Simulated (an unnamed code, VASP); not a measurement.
**ZnSe (Stilleite) in two plane-wave programs**

Aim: how closely do two programs agree when they are given the same cell, functional and k mesh?

Method: plane waves, with VASP 6.6.1 beside it; single point at r2SCAN, in the unnamed code.

## Step 1: Starting point

It takes space group Cm (No. 8, monoclinic). The conventional cell has a = 6.941 Å, b = 4.008 Å, c = 4.008 Å, α = 90.00°, β = 125.26°, γ = 90.00°. Nearest to Zn lie 4 Se at 2.42 to 2.49 Å. Se has 4 Zn at 2.42 to 2.49 Å nearest. Farther neighbours and most contacts between anions are not listed. That group holds within 0.01 Å; judged at 0.001 Å it is P1 (No. 1).

Structure file:

```xyz
2
Lattice="0.0000 2.8338 2.8338 2.8338 0.0000 2.8338 2.8338 2.8338 0.0000" Properties=species:S:1:pos:R:3 pbc="T T T"
Zn    0.0034   -0.0056    0.0047
Se    1.4147    1.4131    1.3663
```

## Step 2: VASP: single point, r2SCAN

A single point gives forces, pressure and levels at one fixed geometry, so differences don't come from the geometry; what else differs is listed under the comparison.

Lines of VASP's logs that name or quote its potential files are left out.

INCAR reads:

```
SYSTEM = ZnSe
PREC = Accurate
ENCUT = 400
EDIFF = 1E-06
NELM = 100
ISMEAR = -1
SIGMA = 0.2
LREAL = .FALSE.
ALGO = Normal
METAGGA = R2SCAN
LASPH = .TRUE.
NBANDS = 15
LORBIT = 11
LWAVE = .FALSE.
LCHARG = .FALSE.
KPAR = 2
ISIF = 2
```

POSCAR reads:

```
ZnSe
1.0
    0.0000000000      2.8338000000      2.8338000000
    2.8338000000      0.0000000000      2.8338000000
    2.8338000000      2.8338000000      0.0000000000
Zn Se
1 1
Direct
   -0.0007710000      0.0024180000     -0.0012080000
    0.2407990000      0.2413540000      0.2578680000
```

KPOINTS reads:

```
Automatic mesh
0
Gamma
8 8 8
0 0 0
```

The projector-augmented-wave data sets are Zn and Se (PBE family, release 64).

Run with:

```sh
mpirun -np 2 vasp_std
```

Numbers of over 12 decimals in the logs are rounded to 6 here.

Log:

```text
[banner, memory and clock lines left out]
running    2 mpi-ranks, on    1 nodes
 distrk:  each k-point on    1 cores,    2 groups
 distr:  one band on    1 cores,    1 groups

 POSCAR found type information on POSCAR ZnSe
 POSCAR found :  2 types and       2 ions
|                                                                             |
|               ----> ADVICE to this user running VASP <----                  |
|                                                                             |
|     You enforced a specific xc type in the INCAR file but a different       |
|     [... a line on the potential file left out ...]
|     I HOPE YOU KNOW WHAT YOU ARE DOING!                                     |
|                                                                             |

 LDA part: xc-table for (None), standard interpolation
 POSCAR, INCAR and KPOINTS ok, starting setup
 FFT: planning ... GRIDC
 FFT: planning ... GRID_SOFT
 FFT: planning ... GRID
 WAVECAR not read
 entering main loop
       N       E                     dE             d eps       ncg     rms          rms(c)
DAV:   1     0.581326226407E+02    0.58133E+02   -0.78140E+03  7808   0.116E+03
DAV:   2    -0.229346155215E+02   -0.81067E+02   -0.76940E+02  8941   0.234E+02
DAV:   3    -0.276424922633E+02   -0.47079E+01   -0.46919E+01  9319   0.598E+01
DAV:   4    -0.276758729825E+02   -0.33381E-01   -0.33378E-01  9585   0.549E+00
DAV:   5    -0.276760222211E+02   -0.14924E-03   -0.14924E-03  9718   0.322E-01    0.505E+00
DAV:   6    -0.249080123395E+02    0.27680E+01   -0.13877E+00  8752   0.341E+01    0.471E+00
DAV:   7    -0.248783609301E+02    0.29651E-01   -0.30698E-01  9704   0.915E+00    0.222E+00
DAV:   8    -0.248923147222E+02   -0.13954E-01   -0.35025E-02  9592   0.180E+00    0.538E-01
DAV:   9    -0.248941363760E+02   -0.18217E-02   -0.42854E-03 10313   0.152E+00    0.870E-02
DAV:  10    -0.248942549944E+02   -0.11862E-03   -0.94966E-04  9012   0.427E-01    0.543E-02
DAV:  11    -0.248942307311E+02    0.24263E-04   -0.35470E-04 10439   0.420E-01    0.422E-02
DAV:  12    -0.248942183254E+02    0.12406E-04   -0.10188E-04  9445   0.248E-01    0.764E-03
DAV:  13    -0.248942253396E+02   -0.70141E-05   -0.11263E-05 10369   0.649E-02    0.440E-03
DAV:  14    -0.248942242647E+02    0.10748E-05   -0.25667E-06  6778   0.301E-02    0.795E-04
DAV:  15    -0.248942252683E+02   -0.10036E-05   -0.14142E-07  4131   0.796E-03    0.290E-04
DAV:  16    -0.248942250818E+02    0.18651E-06   -0.64129E-08  4089   0.411E-03
   1 F= -.24894225E+02 E0= -.24893980E+02  d E =-.490449E-03
```

Parts of OUTCAR (step 2):

```text
ion  position               nearest neighbor table
   1  0.999  0.002  0.999-   2 2.42   2 2.42   2 2.48   2 2.49
   2  0.241  0.241  0.258-   1 2.42   1 2.42   1 2.48   1 2.49

  LATTYP: Found a face centered cubic cell.
 ALAT       =     5.6676000000

 Subroutine GETGRP returns: Found  1 space group operations
 (whereof  1 operations were pure point group operations)

The static configuration has the point symmetry C_1 .

 Found    260 irreducible k-points:

   k-points           NKPTS =    260   k-points in BZ     NKDIM =    260   number of bands    NBANDS=     15

   dimension x,y,z NGX =    28 NGY =   28 NGZ =   28
   dimension x,y,z NGXF=    56 NGYF=   56 NGZF=   56

   ENCUT  =  400.0 eV  29.40 Ry    5.42 a.u.   6.54  6.54  6.54*2*pi/ulx,y,z

   NELECT =      18.0000    total number of electrons

 k-points in reciprocal lattice and weights: Automatic mesh
   0.00000000  0.00000000  0.00000000       0.002
   0.12500000  0.00000000  0.00000000       0.004
   0.00000000  0.12500000  0.00000000       0.004
   0.00000000  0.00000000  0.12500000       0.004
   0.12500000  0.12500000  0.12500000       0.004
   0.25000000  0.00000000  0.00000000       0.004
   0.00000000  0.25000000  0.00000000       0.004
   0.00000000  0.00000000  0.25000000       0.004
   0.25000000  0.25000000  0.25000000       0.004
[...]
0.25000000 -0.25000000  0.50000000       0.004
   0.50000000  0.25000000 -0.25000000       0.004

 average (electrostatic) potential at core
       1 -42.6597       2 -60.4170

 E-fermi :   2.5342

 k-point     1 :       0.0000    0.0000    0.0000
  band No.  band energies     occupation
    ...
      5      -4.9898      2.00000
      6      -4.9891      2.00000
      7       1.2294      1.99707
      8       1.3019      1.99579
      9       1.3560      1.99449
     10       3.1656      0.08165
     11       7.5792      0.00000
     12       7.6111      0.00000
     13       7.6635      0.00000
     14      11.8820      0.00000
    ...

 k-point     2 :       0.1250    0.0000    0.0000
  band No.  band energies     occupation
    ...
      5      -4.9906      2.00000
      6      -4.9895      2.00000
      7       0.0810      1.99999
      8       1.0757      1.99864
      9       1.1843      1.99766
     10       4.0775      0.00089
     11       7.5212      0.00000
     12       7.8346      0.00000
     13       7.9332      0.00000
     14      12.5369      0.00000
    ...

 k-point     3 :       0.0000    0.1250    0.0000
  band No.  band energies     occupation
    ...
      5      -4.9905      2.00000
      6      -4.9894      2.00000
      7       0.0920      1.99999
      8       1.0780      1.99862
      9       1.1745      1.99777
     10       4.0737      0.00091
     11       7.5198      0.00000
     12       7.8371      0.00000
     13       7.9274      0.00000
     14      12.5455      0.00000
    ...

  Total       -0.0594367     -0.0578820     -0.0808749      0.2955499      0.0307612     -0.0100649
  in kB       -2.0923190     -2.0375898     -2.8469939     10.4040848      1.0828701     -0.3543091
  external PRESSURE =      -2.3256342 kB  Pullay stress =       0.0000000 kB

  energy-cutoff  :      400.00
  volume of cell :       45.51
      direct lattice vectors                 reciprocal lattice vectors
     0.000000000  2.833800000  2.833800000    -0.176441527  0.176441527  0.176441527
     2.833800000  0.000000000  2.833800000     0.176441527 -0.176441527  0.176441527
     2.833800000  2.833800000  0.000000000     0.176441527  0.176441527 -0.176441527

 POSITION                                       TOTAL-FORCE (eV/Angst)
 -----------------------------------------------------------------------------------
      2.83723      5.66199      2.83847        -0.025861     -0.000631     -0.297698
      1.41470      1.41312      1.36633         0.025861      0.000631      0.297698
 -----------------------------------------------------------------------------------
    total drift:                                0.006291     -0.008938      0.008661

  FREE ENERGIE OF THE ION-ELECTRON SYSTEM (eV)
  ---------------------------------------------------
  free  energy   TOTEN  =       -24.8942250818 eV

  energy  without entropy=      -24.8937346330  energy(sigma->0) =      -24.89397986

 total charge
# of ion       s       p       d       tot
------------------------------------------
    1        0.512   0.444   9.802  10.758
    2        1.430   2.484   0.030   3.944
--------------------------------------------------
tot          1.943   2.928   9.832  14.702

[... 3 further parts left out ...]
```

Spin-orbit coupling is off here; it would split degenerate levels, and it lifts a valence top of Se p states by about 0.1 eV.

## Step 3: unnamed code: single point, r2SCAN

The unnamed code runs on its default PAW (the set named soft_2) files.

The same cell, functional, mesh and smearing now go to the unnamed code, which takes its cutoff from its data sets.

input.yaml reads:

```yaml
crystal:
  lattice:
    - [0.0, 2.8338, 2.8338]
    - [2.8338, 0.0, 2.8338]
    - [2.8338, 2.8338, 0.0]
  atoms:
    - { symbol: Zn, position: [-0.000771, 0.002418, -0.001208] }
    - { symbol: Se, position: [0.240799, 0.241354, 0.257868] }
hamiltonian:
  xc: r2scan
  pseudopotentials: { kind: paw }
kpoints:
  mp_grid: { grid: [8, 8, 8] }
scf:
  occupations: { method: fermi_dirac, width: 0.2 }
  n_extra_bands: 4
output:
  forces: true
  stress: true
  eigenvalues: true
```

Run with:

```sh
dft run input.yaml --threads 2 --pin off --max-ram 4608MiB --backend cpu --events-out ev --progress --plain --runs-dir out
```

Log:

```text
scf.n_extra_bands = 4 over 14 filled bands (N_el = 28.0): the run solves 18 bands
Engine: dft, aarch64-unknown-linux-gnu
Pseudopotentials: kind: paw
Pseudopotential: Zn, paw, valence charge 12, recommended cutoff 500 eV (meta_gga), Zn.paw
Pseudopotential: Se, paw, valence charge 16, recommended cutoff 500 eV (meta_gga), Se.paw
Functional definition: r2SCAN
  parameter k0 = 0.174
  parameter k1 = 0.065
  parameter a1 = 4.9479
  exchange = r2scan_x(k0 = k0, k1 = k1, a1 = a1)
  correlation = r2scan_c
Crystal: 2 atoms, lattice volume = 45.513 Å³
Basis set: ecut = 500 eV, 1139 PW (Γ), exchange–correlation on 120×120×120 points (64 copies of the dense FFT grid, shifted against one another)
Bands: 18, of which v1, the nominal top of the filled ones, is band 14 counted from 1 (13 counted from 0)
Symmetry: 1 space group operations
Space group: P1 (ITA 1), of the structure as read, at distance tolerance 3.6e-5 Å
k-points: 260 of 512 (time reversal used)
Non-local potential: Zn, projectors of the file, l = 0: 2, l = 1: 2, l = 2: 3, l = 3: 1
Non-local potential: Se, projectors of the file, l = 0: 2, l = 1: 2, l = 2: 3, l = 3: 1
PAW form: soft (Blöchl's): semilocal exchange-correlation on the pseudo side does not see the compensation charge
PAW frozen core: Zn, regenerated for the run's functional (the file was generated under x = pbe(κ = 0.804, μ = 0.219515), c = pbe(β = 0.066725))
PAW frozen core: Se, regenerated for the run's functional (the file was generated under x = pbe(κ = 0.804, μ = 0.219515), c = pbe(β = 0.066725))
PAW one-centre angular grid: Zn, 590 points (default); XC on 261 of its mesh's 2673 points in the sphere
PAW one-centre angular grid: Se, 590 points (default); XC on 160 Gauss nodes
Initial density: superposition of atomic densities (neutral atoms: chi_scale 0, normalization atom), corrected by the library's trained network
Initial wavefunctions: pseudopotential atomic-orbital guess
Functional: x = r2scan, c = r2scan; τ floored in thin density (d = 2e-4 eV/Å³)
SCF iter   1: F=—  HF=-8805.493801 eV  |F-HF|=—  |Δ(HF+E_count)|=         —  Δρ=1.40e-2  dr2=4.16e-2  dr2_τ=5.65e-3  ethr=1.77e-3  ⟨swp⟩=5.0  Hψ=23699  notcnv=0
preconditioner: auto → none  [insulator: Δε(μ)=1.799 eV  Ē_g=12.737 eV  σ=0.200 eV  W_gap=0.96  n_scr=14 (ndim 8)  ℏωp=23.4 eV  f_vac=0.115  D(μ)=0.00/eV (n_scr^D=0)  ε∞_Penn≈4.4]
SCF iter   2: F=—  HF=-8805.493628 eV  |F-HF|=—  |Δ(HF+E_count)|=   1.73e-4  Δρ=3.22e-3  dr2=5.42e-3  dr2_τ=1.92e-4  ethr=1.48e-4  ⟨swp⟩=2.0  Hψ=9864  notcnv=0
SCF iter   3: F=—  HF=-8805.490075 eV  |F-HF|=—  |Δ(HF+E_count)|=   3.55e-3  Δρ=2.69e-3  dr2=1.38e-3  dr2_τ=1.16e-5  ethr=1.93e-5  ⟨swp⟩=2.0  Hψ=6760  notcnv=0
SCF iter   4: F=—  HF=-8805.490257 eV  |F-HF|=—  |Δ(HF+E_count)|=   1.82e-4  Δρ=5.36e-4  dr2=7.81e-5  dr2_τ=3.84e-6  ethr=4.92e-6  ⟨swp⟩=2.0  Hψ=8823  notcnv=0
SCF iter   5: F=—  HF=-8805.490248 eV  |F-HF|=—  |Δ(HF+E_count)|=   9.48e-6  Δρ=4.08e-5  dr2=5.05e-7  dr2_τ=1.76e-8  ethr=2.79e-7  ⟨swp⟩=2.0  Hψ=8320  notcnv=0
SCF iter   6: F=—  HF=-8805.490248 eV  |F-HF|=—  |Δ(HF+E_count)|=   8.12e-9  Δρ=3.40e-5  dr2=4.32e-7  dr2_τ=5.34e-9  ethr=3.57e-10  ⟨swp⟩=6.5  Hψ=23838  notcnv=0
SCF iter   7: F=-8805.490247 eV  HF=-8805.490247 eV  |F-HF|=7.18e-9  |Δ(HF+E_count)|=   3.76e-8  Δρ=1.07e-5  dr2=3.87e-8  dr2_τ=1.23e-10  ethr=3.57e-10  ⟨swp⟩=3.1  Hψ=17429  notcnv=0
SCF 1 converged in 7 iterations: F = -8805.490247 eV  dr2 = 3.87e-8
  greatest PAW one-centre occupation: 1.000 electrons in one spin orbital (limit 2), on the Se atom at site 1 (counted from 0), in its partial waves of l = 2
SCF converged after 7 iterations
Free energy (F): -8805.490247 eV
Harris-Foulkes:  -8805.490247 eV  (|F-HF|=7.18e-9)
Internal energy: -8805.489755 eV  (E = F + TS)
E sigma→0 (E₀):  -8805.490001 eV
Entropy (-TS):   -0.000492 eV (-0.246 meV/atom)
Fermi energy:    7.700231 eV
--- Per-component energies (eV) ---
  E_band       = -399.790834
  E_kinetic    = 249.549443
  E_local      = -4398.593743  (includes V_loc(G=0)·N_el)
  E_nonlocal   = 22.935218
  E_hartree    = 2040.806722
  E_xc         = -222.222477
  E_vxc        = -159.273265  (∫ρ·V_xc dr)
  E_paw        = -3775.466274  (= ΣΔE_a)
  E_vpaw       = -204.089698  (= ΣTr[D̂ρ^β])
  E_aug_tail   = -0.000235  (compensation charges beyond the density's cutoff)
  E_vtau       = 8.077194  (kinetic-family band-sum trace: ∫τ·v_τ [+ j·A + Jᵃ·Aᵃ] dr)
  E_ewald      = -2720.551020
  E_core_change = -1.947389  (= ΣΔE_core)
  E_smearing   = -0.000492  (= −TS)
  E_closure    = -0.000000  (closes the sum)
  Σ components = -8805.490247   (vs F -8805.490247, Δ=0.00e0)
--- Forces (eV/Å), atoms counted from 1 ---
  atom   1  Zn    -0.02909406     0.00379178    -0.30160019
  atom   2  Se     0.02909521    -0.00379457     0.30159557
  max |Σ_I F_I| component: 4.62e-6 eV/Å
--- Stress (GPa, compression-positive) ---
        0.037399       1.024340      -0.013060
        1.024340       0.038146       0.098516
       -0.013060       0.098516      -0.040419
  P = ⅓ Tr σ = 0.0117 GPa (0.117 kbar)
--- Band table (eV; the first three rows and the last of 260) ---
  k-point 0: bands = [... 10 lower, 0.1708, 6.3979, 6.4693, 6.5224, 8.3306, 12.7527, 12.7847, 12.8371]
  k-point 1: bands = [... 10 lower, 0.1689, 5.1726, 6.2790, 6.3709, 9.2617, 12.7300, 13.0039, 13.1046]
  k-point 2: bands = [... 10 lower, 0.1703, 3.3860, 5.9246, 6.0460, 9.7749, 13.3516, 13.5027, 13.6090]
  k-point 259: bands = [... 10 lower, 0.3233, 1.0857, 5.4980, 5.6462, 9.5765, 13.2485, 13.5088, 15.5610]
```

Wall time 40 s (2 threads of Arm Neoverse N1, shared host); peak memory 0.63 GiB; 79 s of CPU time.

The column dr2 measures how far the density is from self-consistency, as an energy; F and HF (Harris–Foulkes) agree once it is small.

The run ends at a pressure of 0.01 GPa, with forces up to 0.30 eV/Å.

## Step 4: Differences

Known differences besides the potentials themselves: VASP keeps PBE cores, the unnamed code makes them for the functional; the data sets hold 28 valence electrons in the unnamed code (default PAW (the set named soft_2) files) and 18 in VASP; the cutoff is 500 eV in the unnamed code and 400 eV in VASP. Total energies have different zeros and are not compared.

Compared:

```csv
quantity,unnamed code,VASP,difference
pressure (GPa),0.01,-0.23,+0.24
gap on the k mesh (eV),1.808,1.810,-0.001
```

Forces (eV/Å; atoms numbered as in POSCAR):

```csv
atom,"unnamed code x, y, z","VASP x, y, z"
Zn1,"-0.029, 0.004, -0.302","-0.026, -0.001, -0.298"
Se2,"0.029, -0.004, 0.302","0.026, 0.001, 0.298"
```

The forces differ by 3.9 meV/Å r.m.s., which is 2.2 % of the r.m.s. force of 0.17 eV/Å (both taken over all components). A gap on the mesh is an upper bound, since the band edges may lie between its points.

## Step 5: Other set-ups

Further runs change the set-up of one program: the unnamed code's method, potentials or start, or VASP's data sets, cutoff or form of LDA. The table gives the unnamed code less VASP for each quantity, since a change that brings one quantity closer may part another.

```csv
run,r.m.s. force difference (meV/Å),pressure (GPa),gap on the k mesh (eV)
as above,3.9,0.24,-0.0014
The unnamed code's all-electron LAPW method,4.2,0.28,0.0087
```

The further unnamed-code run took 2.8 min on 2 threads of Arm Neoverse N1, shared host.

## Step 6: What came out

| Item | Value |
| --- | --- |
| r.m.s. force difference (single point, r2SCAN) | 3.9 meV/Å |

**Reading.** The r.m.s. force difference is 3.9 meV/Å (single point, r2SCAN), within the 12 meV/Å picked in this series as the mark of a large difference. Single point, r2SCAN, the unnamed code's all-electron LAPW method: the difference in gap on the k mesh goes from -0.0014 to 0.0087 eV. Such differences can come from data sets, numerical settings and the points named under the comparisons, not from the functional's error against experiment.

[Lines on the potential files, build, host, timing and source positions are cut from VASP's logs without a mark.]

[Logs are printed without paths, hosts, clocks, repeated set-up lines and the standing remarks that a program may print on its own settings, such as how far it seeks lower states.]

[Hosts, paths, dates, database ids (printed as entryN), source tags and the programs' standing remarks are cut or masked in the printed files.]
